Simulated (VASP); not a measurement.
# W3N4 (P4mm) in VASP: further runs

W3N4 is run at these levels: PBE; tasks: single point.

Program: VASP 6.6.1. These are calculated values, not measurements. Logs are shortened: lines on timing, memory, paths and dates and some standing lists are left out, and cuts for length are marked.

**1. The cell of the first run**

The structure is tetragonal, space group P4mm (No. 99). The conventional cell has a = 4.216 Å, b = 4.216 Å, c = 4.216 Å, α = 90.00°, β = 90.00°, γ = 90.00°. W (site symmetry 4mm) has 6 N at 2.04 to 2.18 Å within 2.7 Å. W (site symmetry 2mm) has 6 N at 2.11 Å within 2.8 Å. Within 2.7 Å of N (site symmetry 4mm) lie 6 W at 2.04 to 2.18 Å. N (site symmetry 2mm) has 4 W at 2.11 Å within 2.8 Å. Within 2.8 Å of N (site symmetry 4mm) lie 4 W at 2.11 Å.

**2. Single point, PBE (atom 4 (N) moved +0.070 Å along Cartesian [0 0 1])**

The input, INCAR:

```
PREC = Accurate
ENCUT = 600
EDIFF = 1E-6
ISMEAR = 0
SIGMA = 0.15
LREAL = F
LASPH = T
NELM = 120
ALGO = Normal
ISIF = 2
LWAVE = F
LCHARG = T
GGA = PE
LELF = T
LVHAR = T
NBANDS = 40
GGA_COMPAT = F
```

The input, KPOINTS:

```
Automatic mesh
0
Gamma
  10 10 10
```

The input, POSCAR:

```
W3N4
1.0
    4.2161367386      0.0000000000      0.0000000000
    0.0000000000      4.2161367386      0.0000000000
    0.0000000000      0.0000000000      4.2161367386
W N
3 4
Direct
    0.5000000000      0.5000000000      0.0000000000
    0.0000000000      0.5000000000      0.5000000000
    0.5000000000      0.0000000000      0.5000000000
    0.5000000000      0.5000000000      0.5166028771
    0.5000000000      0.0000000000      0.0000000000
    0.0000000000      0.5000000000      0.0000000000
    0.0000000000      0.0000000000      0.5000000000
```

Potentials or basis: VASP PAW PBE potentials, release 64 (W_sv, N).

Command:

```sh
cat potpaw_PBE.64/W_sv/POTCAR potpaw_PBE.64/N/POTCAR > POTCAR
mpirun -np 1 vasp_std > vasp.out
```

OUTCAR:

```text
PREC = Accurate
   ENCUT = 600
   EDIFF = 1E-6
   ISMEAR = 0
   LREAL = F
   LASPH = T
   NELM = 120
   ISIF = 2
   GGA = PE

 ion  position               nearest neighbor table
   1  0.500  0.500  0.000-   4 2.04   5 2.11   6 2.11   5 2.11   6 2.11   4 2.18   2 2.98   3 2.98
                             3 2.98   3 2.98   3 2.98   2 2.98   2 2.98   2 2.98
   2  0.000  0.500  0.500-   6 2.11   7 2.11   6 2.11   7 2.11   4 2.11   4 2.11   3 2.98   3 2.98
                             1 2.98   1 2.98   3 2.98   1 2.98   1 2.98   3 2.98
   3  0.500  0.000  0.500-   5 2.11   7 2.11   5 2.11   7 2.11   4 2.11   4 2.11   2 2.98   1 2.98
                             2 2.98   1 2.98   1 2.98   2 2.98   1 2.98   2 2.98
   4  0.500  0.500  0.517-   1 2.04   2 2.11   3 2.11   3 2.11   2 2.11   1 2.18
   5  0.500  0.000  0.000-   1 2.11   3 2.11   3 2.11   1 2.11
   6  0.000  0.500  0.000-   1 2.11   2 2.11   2 2.11   1 2.11
   7  0.000  0.000  0.500-   2 2.11   3 2.11   2 2.11   3 2.11

  LATTYP: Found a simple cubic cell.
 ALAT       =     4.2161367386

  Lattice vectors:

 A1 = (   4.2161367386,   0.0000000000,   0.0000000000)
 A2 = (   0.0000000000,   4.2161367386,   0.0000000000)
 A3 = (   0.0000000000,   0.0000000000,   4.2161367386)

Analysis of symmetry for initial positions (statically):
=====================================================================
 Subroutine PRICEL returns:
 Original cell was already a primitive cell.

 Routine SETGRP: Setting up the symmetry group for a
 simple cubic supercell.

 Subroutine GETGRP returns: Found  8 space group operations
 (whereof  8 operations were pure point group operations)
 out of a pool of 48 trial point group operations.

The static configuration has the point symmetry C_4v.

Analysis of symmetry for dynamics (positions and initial velocities):
=====================================================================
 Subroutine PRICEL returns:
 Original cell was already a primitive cell.

 Routine SETGRP: Setting up the symmetry group for a
 simple cubic supercell.

 Subroutine GETGRP returns: Found  8 space group operations
 (whereof  8 operations were pure point group operations)
 out of a pool of 48 trial point group operations.

The dynamic configuration has the point symmetry C_4v.

 Subroutine INISYM returns: Found  8 space group operations
 (whereof  8 operations are pure point group operations),
 and found     1 'primitive' translations

----------------------------------------------------------------------------------------
[... 109 lines left out ...]
   ISIF   =      2    stress and relaxation
   ISYM   =      2    0-nonsym 1-usesym 2-fastsym
   POTIM  = 0.5000    time-step for ionic-motion
   TEBEG  =    0.0;   TEEND  =   0.0 temperature during run
   PSTRESS=    0.0 pullay stress
   NELECT =      62.0000    total number of electrons
   NUPDOWN=      -1.0000    fix difference up-down
   EMIN   =  10.00;   EMAX   =-10.00  energy-range for DOS
   EFERMI =   0.00;   METHOD = LEGACY
   ISMEAR =     0;   SIGMA  =   0.15  broadening in eV -4-tet -1-fermi 0-gaus
   EFERMI_NEDOS =   21; number of points for ismear=-14 and -15
   IALGO  =     38    algorithm
   IMIX   =      4    mixing-type and parameters
     AMIX     =   0.40;   BMIX     =  1.00
     AMIX_MAG =   1.60;   BMIX_MAG =  1.00
  volume/ion in A,a.u.               =      10.71        72.25
  Fermi-wavevector in a.u.,A,eV,Ry     =   1.536824  2.904176 32.134607  2.361827
  Thomas-Fermi vector in A             =   2.643418
   LORBIT       =      0    0 simple, 1 ext, 2 COOP (PROOUT), +10 PAW based schemes
   GGA     = PE    functional components
   LHFCALC =     F    Hartree Fock is set to
   AEXX    =    0.0000 exact exchange contribution
   IVDW    =     0    specifies the selected vdW correction
   LEPSILON=     F    determine dielectric tensor
   LRPA    =     F    only Hartree local field effects (RPA)
 non-spin polarized calculation
 Gauss-broadening in eV      SIGMA  =   0.15
  energy-cutoff  :      600.00
  volume of cell :       74.95
 maximum number of plane-waves:      2518
 NGX is ok and might be reduce to    36
   NGX = 17   NGY = 17   NGZ = 17

 number of electron      62.0000014 magnetization

 Free energy of the ion-electron system (eV)
  ---------------------------------------------------
  ext. energy  EPLUGINS =         0.00000000
  ---------------------------------------------------
  free energy    TOTEN  =       -72.60705225 eV

  energy without entropy =      -72.57571381  energy(sigma->0) =      -72.59138303

 E-fermi :  10.5536     XC(G=0): -12.9976

 val. band max:       10.5448560122   @ k =   0.0000   0.0000   0.4000
 cond. band min:      10.5583420345   @ k =   0.1000   0.1000   0.1000
 fundamental gap:      0.0134860223
 Fermi energy:        10.5535936358

 k-point     1 :       0.0000    0.0000    0.0000
  band No.  band energies     occupation
      1     -65.2182      2.00000
      2     -65.1568      2.00000
      3     -65.1507      2.00000
      4     -29.8124      2.00000
      5     -29.8025      2.00000
      6     -29.8025      2.00000
[... 1021 lines left out ...]
     39      13.2527      0.00000
     40      13.8389      0.00000

 [... further k-points ...]

------------------------ aborting loop because EDIFF is reached ----------------------------------------

  FORCE on cell =-STRESS in cart. coord.  units (eV):
  Direction    XX          YY          ZZ          XY          YZ          ZX
  --------------------------------------------------------------------------------------
  -------------------------------------------------------------------------------------
  Total        0.3619372      0.3619372      1.1436037      0.0000000      0.0000000     -0.0000000
  in kB        7.7374828      7.7374828     24.4479297      0.0000000      0.0000000     -0.0000000
  external PRESSURE =      13.3076318 kB  Pullay stress =       0.0000000 kB

 VOLUME and BASIS-vectors are now :
 -----------------------------------------------------------------------------
  energy-cutoff  :      600.00
  volume of cell :       74.95
      direct lattice vectors                 reciprocal lattice vectors
     4.216136739  0.000000000  0.000000000     0.237183958  0.000000000  0.000000000
     0.000000000  4.216136739  0.000000000     0.000000000  0.237183958  0.000000000
     0.000000000  0.000000000  4.216136739     0.000000000  0.000000000  0.237183958

 POSITION                                       TOTAL-FORCE (eV/Angst)
 -----------------------------------------------------------------------------------
      2.10807      2.10807      0.00000        -0.000000     -0.000000      1.211079
      0.00000      2.10807      2.10807         0.000000      0.000000     -0.477347
      2.10807      0.00000      2.10807        -0.000000      0.000000     -0.477347
      2.10807      2.10807      2.17807        -0.000000     -0.000000     -0.286300
      2.10807      0.00000      0.00000        -0.000000      0.000000      0.001905
      0.00000      2.10807      0.00000        -0.000000      0.000000      0.001905
      0.00000      0.00000      2.10807         0.000000      0.000000      0.026105
 -----------------------------------------------------------------------------------
    total drift:                                0.000000      0.000000     -0.000122

  FREE ENERGIE OF THE ION-ELECTRON SYSTEM (eV)
  ---------------------------------------------------
  free  energy   TOTEN  =       -72.6070522488 eV

  energy  without entropy=      -72.5757138133  energy(sigma->0) =      -72.59138303
```

OSZICAR:

```text
N       E                     dE             d eps       ncg     rms          rms(c)
DAV:   1     0.799204931046E+03    0.79920E+03   -0.38560E+04 10240   0.195E+03
DAV:   2    -0.181236233890E+02   -0.81733E+03   -0.78670E+03 10552   0.586E+02
DAV:   3    -0.834320717670E+02   -0.65308E+02   -0.62829E+02 12112   0.158E+02
DAV:   4    -0.853693131185E+02   -0.19372E+01   -0.18920E+01 12264   0.261E+01
DAV:   5    -0.854054366047E+02   -0.36123E-01   -0.36067E-01 11792   0.338E+00    0.567E+01
DAV:   6    -0.736221796957E+02    0.11783E+02   -0.74869E+01 12136   0.460E+01    0.183E+01
DAV:   7    -0.728335490403E+02    0.78863E+00   -0.75355E+00 11760   0.135E+01    0.142E+01
DAV:   8    -0.726224280140E+02    0.21112E+00   -0.10024E+00 12184   0.650E+00    0.188E+00
DAV:   9    -0.726085014691E+02    0.13927E-01   -0.74167E-02 11856   0.177E+00    0.601E-01
DAV:  10    -0.726071343947E+02    0.13671E-02   -0.17165E-02 12448   0.785E-01    0.244E-01
DAV:  11    -0.726069903682E+02    0.14403E-03   -0.15594E-03 11856   0.362E-01    0.139E-01
DAV:  12    -0.726070864976E+02   -0.96129E-04   -0.10407E-03 12584   0.254E-01    0.610E-02
DAV:  13    -0.726070444906E+02    0.42007E-04   -0.27881E-04 12544   0.129E-01    0.160E-02
DAV:  14    -0.726070515249E+02   -0.70343E-05   -0.47759E-05 11296   0.466E-02    0.189E-02
DAV:  15    -0.726070522488E+02   -0.72392E-06   -0.45024E-06 10536   0.144E-02
   1 F= -.72607052E+02 E0= -.72591383E+02  d E =-.313384E-01
```

It took 11 min on 1 thread of Oxide Virtual Turin-like, shared host; peak memory 0.42 GiB.

What came out:

| Property | Result |
| --- | --- |
| Free energy | -72.6071 eV |
| Pressure | 1.3 GPa |
| Largest force | 1.211 eV/Å |
| Band gap on the k mesh | zero (bands 31 and 32 overlap by 2.39 eV) |

Forces on the atoms (eV/Å):
```
W    0.000  0.000  1.211
W    0.000  0.000 -0.477
W    0.000  0.000 -0.477
N    0.000  0.000 -0.286
N    0.000  0.000  0.002
N    0.000  0.000  0.002
N    0.000  0.000  0.026
```

Levels at points of the mesh, in eV from the Fermi level:
```
           k point  band 28  band 29  band 30  band 31  band 32  band 33  band 34  band 35
(0.00, 0.00, 0.00)    -3.35    -2.01    -2.00    -2.00    -0.77    -0.76    -0.76    -0.26
(0.50, 0.00, 0.00)    -3.51    -3.20    -1.56    -0.35     0.03     0.24     0.24     0.35
(0.00, 0.00, 0.50)    -3.52    -3.21    -1.56    -0.04    -0.04     0.01     0.34     0.34
(0.50, 0.50, 0.00)    -1.39    -0.49     0.14     0.35     0.52     0.52     1.25     1.25
(0.00, 0.50, 0.50)    -1.40    -0.50     0.24     0.35     0.54     0.73     1.22     1.24
(0.50, 0.50, 0.50)    -2.70     1.10     1.10     1.11     1.61     1.64     1.64     2.56
```

Caveat: the cell differs from its parent crystal (atom 4 (N) moved +0.070 Å along Cartesian [0 0 1]); spin-orbit coupling is left out, which moves the levels of the heavy elements; forces of over 1 eV/Å act on the atoms, so gaps and moduli don't describe the material at rest.

[end of part 1 of 2]
